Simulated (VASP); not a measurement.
# Mg2C3 (C2/m) in VASP: further runs

The runs below take Mg2C3 through single point, relaxation of volume and atoms at fixed shape, with r2SCAN.

Program: VASP 6.6.1. These are calculated values, not measurements. Logs are shortened: lines on timing, memory, paths and dates and some standing lists are left out, and cuts for length are marked.

## Step 1: The cell of the first run

Symmetry: C2/m, No. 12, monoclinic system. The conventional cell has a = 4.812 Å, b = 4.681 Å, c = 4.967 Å, α = 90.00°, β = 104.25°, γ = 90.00°. Mg (site symmetry m) has 9 C at 2.23 to 2.85 Å within 2.9 Å. C (site symmetry m) has 1 C at 1.32 Å within 1.8 Å. Within 1.8 Å of C (site symmetry 2/m) lie 2 C at 1.32 Å.

## Step 2: Single point, r2SCAN

The input, POSCAR:

```
Mg2C3
1.0
    2.4057785544     -2.3405421664      0.0000000000
    2.4057785544      2.3405421664      0.0000000000
   -1.2221358741      0.0000000000      4.8138243770
Mg C
2 3
Direct
    0.1910785674      0.1910785674      0.7999840086
    0.8089214326      0.8089214326      0.2000159914
    0.6988011698      0.6988011698      0.7372438441
    0.3011988302      0.3011988302      0.2627561559
    0.5000000000      0.5000000000      0.5000000000
```

The input, INCAR.step1:

```
PREC = Accurate
ENCUT = 520
ISMEAR = 0
SIGMA = 0.02
LREAL = False
LASPH = True
NELM = 100
NBANDS = 16
GGA = PE
ALGO = Normal
EDIFF = 1E-4
LWAVE = True
LCHARG = False
```

The input, INCAR.step2:

```
PREC = Accurate
ENCUT = 520
EDIFF = 1E-7
ISMEAR = 0
SIGMA = 0.02
LREAL = False
LASPH = True
NELM = 100
ALGO = Normal
ISIF = 2
LWAVE = False
LCHARG = False
METAGGA = R2SCAN
LMIXTAU = True
NBANDS = 16
ISTART = 1
```

The input, KPOINTS:

```
Automatic mesh
0
Gamma
  6 6 4
```

Potentials or basis: VASP PAW PBE potentials, release 64 (Mg, C).

Launch:

```sh
> cat potpaw_PBE.64/Mg/POTCAR potpaw_PBE.64/C/POTCAR > POTCAR
> cp INCAR.step1 INCAR
> mpirun -np 1 vasp_std > vasp.out
> cp INCAR.step2 INCAR
> mpirun -np 1 vasp_std > vasp.out
```

OUTCAR:

```text
PREC = Accurate
   ENCUT = 520
   EDIFF = 1E-7
   ISMEAR = 0
   LREAL = False
   LASPH = True
   NELM = 100
   ISIF = 2
   METAGGA = R2SCAN
   ISTART = 1

 ion  position               nearest neighbor table
   1  0.191  0.191  0.800-   4 2.23   3 2.31   5 2.35   3 2.36   3 2.36   3 2.54   5 2.81   5 2.81
                             4 2.85   2 3.02   2 3.03   2 3.03   2 3.09   2 3.14
   2  0.809  0.809  0.200-   3 2.23   4 2.31   5 2.35   4 2.36   4 2.36   4 2.54   5 2.81   5 2.81
                             3 2.85   1 3.02   1 3.03   1 3.03   1 3.09   1 3.14
   3  0.699  0.699  0.737-   5 1.32   2 2.23   1 2.31   1 2.36   1 2.36   1 2.54   2 2.85
   4  0.301  0.301  0.263-   5 1.32   1 2.23   2 2.31   2 2.36   2 2.36   2 2.54   1 2.85
   5  0.500  0.500  0.500-   3 1.32   4 1.32   1 2.35   2 2.35   1 2.81   1 2.81   2 2.81   2 2.81

  LATTYP: Found a base centered monoclinic cell.
 ALAT       =     4.8115571088
 B/A-ratio  =     0.9728834610
 C/A-ratio  =     1.0322105826
 COS(beta)  =    -0.2460738931

  Lattice vectors:

 A1 = (   2.4057785544,  -2.3405421664,   0.0000000000)
 A2 = (   2.4057785544,   2.3405421664,   0.0000000000)
 A3 = (  -1.2221358741,   0.0000000000,   4.8138243770)

Analysis of symmetry for initial positions (statically):
=====================================================================
 Subroutine PRICEL returns:
 Original cell was already a primitive cell.

 Routine SETGRP: Setting up the symmetry group for a
 base centered monoclinic supercell.

 Subroutine GETGRP returns: Found  4 space group operations
 (whereof  4 operations were pure point group operations)
 out of a pool of  4 trial point group operations.

The static configuration has the point symmetry C_2h.

Analysis of symmetry for dynamics (positions and initial velocities):
=====================================================================
 Subroutine PRICEL returns:
 Original cell was already a primitive cell.

 Routine SETGRP: Setting up the symmetry group for a
 base centered monoclinic supercell.

 Subroutine GETGRP returns: Found  4 space group operations
 (whereof  4 operations were pure point group operations)
 out of a pool of  4 trial point group operations.

The dynamic configuration has the point symmetry C_2h.

 Subroutine INISYM returns: Found  4 space group operations
 (whereof  4 operations are pure point group operations),
 and found     1 'primitive' translations

----------------------------------------------------------------------------------------

                                     Primitive cell

  volume of cell :      54.2116

  direct lattice vectors                    reciprocal lattice vectors
     2.405778554 -2.340542166  0.000000000     0.207832928 -0.213625718  0.052764716
     2.405778554  2.340542166  0.000000000     0.207832928  0.213625718  0.052764716
    -1.222135874  0.000000000  4.813824377     0.000000000  0.000000000  0.207735040

  length of vectors
     3.356472566  3.356472566  4.966540167     0.302679019  0.302679019  0.207735040

  position of ions in fractional coordinates (direct lattice)
     0.191078567  0.191078567  0.799984009
     0.808921433  0.808921433  0.200015991
     0.698801170  0.698801170  0.737243844
     0.301198830  0.301198830  0.262756156
     0.500000000  0.500000000  0.500000000

  ion indices of the primitive-cell ions
   primitive index   ion index
                 1           1
                 2           2
                 3           3
                 4           4
                 5           5

----------------------------------------------------------------------------------------

 KPOINTS: Automatic mesh

Automatic generation of k-mesh.
 Grid dimensions read from file:
 generate k-points for:    6    6    4

 Generating k-lattice:

  Cartesian coordinates                     Fractional coordinates (reciprocal lattice)
     0.034638821 -0.035604286  0.008794119     0.166666667 -0.000000000  0.000000000
     0.034638821  0.035604286  0.008794119    -0.000000000  0.166666667  0.000000000
     0.000000000  0.000000000  0.051933760     0.000000000  0.000000000  0.250000000

  Length of vectors
     0.050446503  0.050446503  0.051933760

  Shift w.r.t. Gamma in fractional coordinates (k-lattice)
     0.000000000  0.000000000  0.000000000

 Subroutine IBZKPT returns following result:
 ===========================================

 Found     47 irreducible k-points:

 Following reciprocal coordinates:
            Coordinates               Weight
  0.000000  0.000000  0.000000      1.000000
  0.166667  0.000000 -0.000000      4.000000
  0.333333 -0.000000  0.000000      4.000000
  0.500000  0.000000 -0.000000      2.000000
  0.166667  0.166667 -0.000000      2.000000
  0.333333  0.166667 -0.000000      4.000000
[... 16 lines left out ...]
 -0.333333  0.166667  0.250000      4.000000
 -0.166667  0.166667  0.250000      4.000000
 [... further k-points ...]
   k-points           NKPTS =     47   k-points in BZ     NKDIM =     47   number of bands    NBANDS=     16
   number of dos      NEDOS =    301   number of ions     NIONS =      5
   total plane-waves  NPLWV =  31360
   dimension x,y,z NGX =    28 NGY =   28 NGZ =   40
   dimension x,y,z NGXF=    56 NGYF=   56 NGZF=   80
   ions per type =               2   3
   NGX,Y,Z   is equivalent  to a cutoff of  13.87, 13.87, 13.39 a.u.
   NGXF,Y,Z  is equivalent  to a cutoff of  27.74, 27.74, 26.78 a.u.
 SYSTEM =  unknown system
   PREC   = accura    normal or accurate (medium, high low for compatibility)
   ISTART =      1    job   : 0-new  1-cont  2-samecut
   ICHARG =      0    charge: 1-file 2-atom 10-const
   ISPIN  =      1    spin polarized calculation?
   LNONCOLLINEAR =      F non collinear calculations
   LSORBIT =      F    spin-orbit coupling
   LASPH  =      T    aspherical Exc in radial PAW
   ENCUT  =  520.0 eV  38.22 Ry    6.18 a.u.   6.24  6.24  9.23*2*pi/ulx,y,z
   NELM   =    100;   NELMIN=  2; NELMDL=  0     # of ELM steps
   EDIFF  = 0.1E-06   stopping-criterion for ELM
   LREAL  =      F    real-space projection
   EDIFFG = 0.1E-05   stopping-criterion for IOM
   NSW    =      0    number of steps for IOM
   IBRION =     -1    ionic relax: 0-MD 1-quasi-New 2-CG
   NFREE  =      0    steps in history (QN), initial steepest desc. (CG)
   ISIF   =      2    stress and relaxation
   ISYM   =      2    0-nonsym 1-usesym 2-fastsym
   POTIM  = 0.5000    time-step for ionic-motion
   TEBEG  =    0.0;   TEEND  =   0.0 temperature during run
   PSTRESS=    0.0 pullay stress
   NELECT =      16.0000    total number of electrons
   NUPDOWN=      -1.0000    fix difference up-down
   EMIN   =  10.00;   EMAX   =-10.00  energy-range for DOS
   EFERMI =   0.00;   METHOD = LEGACY
   ISMEAR =     0;   SIGMA  =   0.02  broadening in eV -4-tet -1-fermi 0-gaus
   EFERMI_NEDOS =   21; number of points for ismear=-14 and -15
   IALGO  =     38    algorithm
   IMIX   =      4    mixing-type and parameters
     AMIX     =   0.40;   BMIX     =  1.00
     AMIX_MAG =   1.60;   BMIX_MAG =  1.00
  volume/ion in A,a.u.               =      10.84        73.17
  Fermi-wavevector in a.u.,A,eV,Ry     =   1.089977  2.059758 16.164403  1.188050
  Thomas-Fermi vector in A             =   2.226192
   LORBIT       =      0    0 simple, 1 ext, 2 COOP (PROOUT), +10 PAW based schemes
   METAGGA = R2SCAN    functional components
   LHFCALC =     F    Hartree Fock is set to
   AEXX    =    0.0000 exact exchange contribution
   IVDW    =     0    specifies the selected vdW correction
   LEPSILON=     F    determine dielectric tensor
   LRPA    =     F    only Hartree local field effects (RPA)
 non-spin polarized calculation
 Gauss-broadening in eV      SIGMA  =   0.02
  energy-cutoff  :      520.00
  volume of cell :       54.21
 maximum number of plane-waves:      1473
 NGX is ok and might be reduce to    28
   NGX = 13   NGY = 13   NGZ = 19

 number of electron      15.9999998 magnetization

 Free energy of the ion-electron system (eV)
  ---------------------------------------------------
  ext. energy  EPLUGINS =         0.00000000
  ---------------------------------------------------
  free energy    TOTEN  =       -37.61325163 eV

  energy without entropy =      -37.61325163  energy(sigma->0) =      -37.61325163

 E-fermi :   4.7425     XC(G=0): -10.9598

 val. band max:        4.6100002689   @ k =   0.0000   0.0000   0.5000
 cond. band min:       6.6539180775   @ k =   0.5000   0.5000   0.0000
 fundamental gap:      2.0439178086
 Fermi energy:         4.7425437025

 k-point     1 :       0.0000    0.0000    0.0000
  band No.  band energies     occupation
      1     -12.4636      2.00000
      2      -8.2623      2.00000
      3      -3.2043      2.00000
      4       0.2559      2.00000
      5       1.0274      2.00000
      6       1.4033      2.00000
[... 8 lines left out ...]
     15      14.6959      0.00000
     16      15.8408      0.00000

 k-point     2 :       0.1667    0.0000   -0.0000
  band No.  band energies     occupation
      1     -12.3190      2.00000
      2      -8.2468      2.00000
      3      -2.9766      2.00000
      4      -0.3748      2.00000
      5       0.6634      2.00000
      6       1.2356      2.00000
[... 8 lines left out ...]
     15      14.1476      0.00000
     16      15.9184      0.00000

 k-point     3 :       0.3333   -0.0000    0.0000
  band No.  band energies     occupation
      1     -11.9937      2.00000
      2      -8.2503      2.00000
      3      -2.5906      2.00000
      4      -1.2919      2.00000
      5       0.2313      2.00000
      6       1.1392      2.00000
[... 8 lines left out ...]
     15      14.3213      0.00000
     16      15.8137      0.00000
[... 362 lines left out ...]
 k-point    23 :      -0.3333    0.1667    0.2500
  band No.  band energies     occupation
      1     -11.8441      2.00000
      2      -8.2047      2.00000
      3      -2.8056      2.00000
      4      -1.1807      2.00000
      5      -0.0645      2.00000
      6       0.7699      2.00000
[... 8 lines left out ...]
     15      15.5925      0.00000
     16      16.2473      0.00000

 k-point    24 :      -0.1667    0.1667    0.2500
  band No.  band energies     occupation
      1     -12.1213      2.00000
      2      -8.3828      2.00000
      3      -2.5207      2.00000
      4      -0.5385      2.00000
      5      -0.0179      2.00000
      6       0.6255      2.00000
[... 8 lines left out ...]
     15      14.5488      0.00000
     16      15.9196      0.00000

 [... further k-points ...]

------------------------ aborting loop because EDIFF is reached ----------------------------------------

  FORCE on cell =-STRESS in cart. coord.  units (eV):
  Direction    XX          YY          ZZ          XY          YZ          ZX
  --------------------------------------------------------------------------------------
  -------------------------------------------------------------------------------------
  Total       -0.3151134     -0.2460908      0.2806722      0.0000000      0.0000000      0.2236609
  in kB       -9.3129042     -7.2730004      8.2950227      0.0000000      0.0000000      6.6101054
  external PRESSURE =      -2.7636273 kB  Pullay stress =       0.0000000 kB

 VOLUME and BASIS-vectors are now :
 -----------------------------------------------------------------------------
  energy-cutoff  :      520.00
  volume of cell :       54.21
      direct lattice vectors                 reciprocal lattice vectors
     2.405778554 -2.340542166  0.000000000     0.207832928 -0.213625718  0.052764716
     2.405778554  2.340542166  0.000000000     0.207832928  0.213625718  0.052764716
    -1.222135874  0.000000000  4.813824377     0.000000000  0.000000000  0.207735040

 POSITION                                       TOTAL-FORCE (eV/Angst)
 -----------------------------------------------------------------------------------
     -0.05830      0.00000      3.85098         0.006014      0.000000      0.005543
      3.64772      0.00000      0.96284        -0.006014      0.000000     -0.005543
      2.46131      0.00000      3.54896         0.054903      0.000000      0.109004
      1.12811      0.00000      1.26486        -0.054903      0.000000     -0.109004
      1.79471      0.00000      2.40691         0.000000     -0.000000      0.000000
 -----------------------------------------------------------------------------------
    total drift:                               -0.000000      0.000000      0.000000

  FREE ENERGIE OF THE ION-ELECTRON SYSTEM (eV)
  ---------------------------------------------------
  free  energy   TOTEN  =       -37.6132516274 eV

  energy  without entropy=      -37.6132516274  energy(sigma->0) =      -37.61325163
```

Run time: 2.4 min. Hardware: 1 thread of Intel Xeon Platinum 8259CL at 2.50GHz (Skylake/Cascade Lake), shared host; peak memory 0.2 GiB.

Results:

| Item | Value |
| --- | --- |
| Free energy | -37.6133 eV |
| Pressure | -0.3 GPa |
| Largest force | 0.122 eV/Å |
| Band gap on the k mesh | 2.04 eV (least direct gap 2.80 eV) |

Forces in eV/Å, atoms in the order of the input:
```
Mg   0.006  0.000  0.006
Mg  -0.006  0.000 -0.006
C    0.055  0.000  0.109
C   -0.055  0.000 -0.109
C    0.000  0.000  0.000
```

Stress tensor (GPa, compression positive):
```
-0.93  0.00  0.66
 0.00 -0.73  0.00
 0.66  0.00  0.83
```

Caveat: the PAW data sets were made with another functional, which shifts forces and pressure a little. A k mesh can miss the band edges.

(Continued in part 2 of 2.)
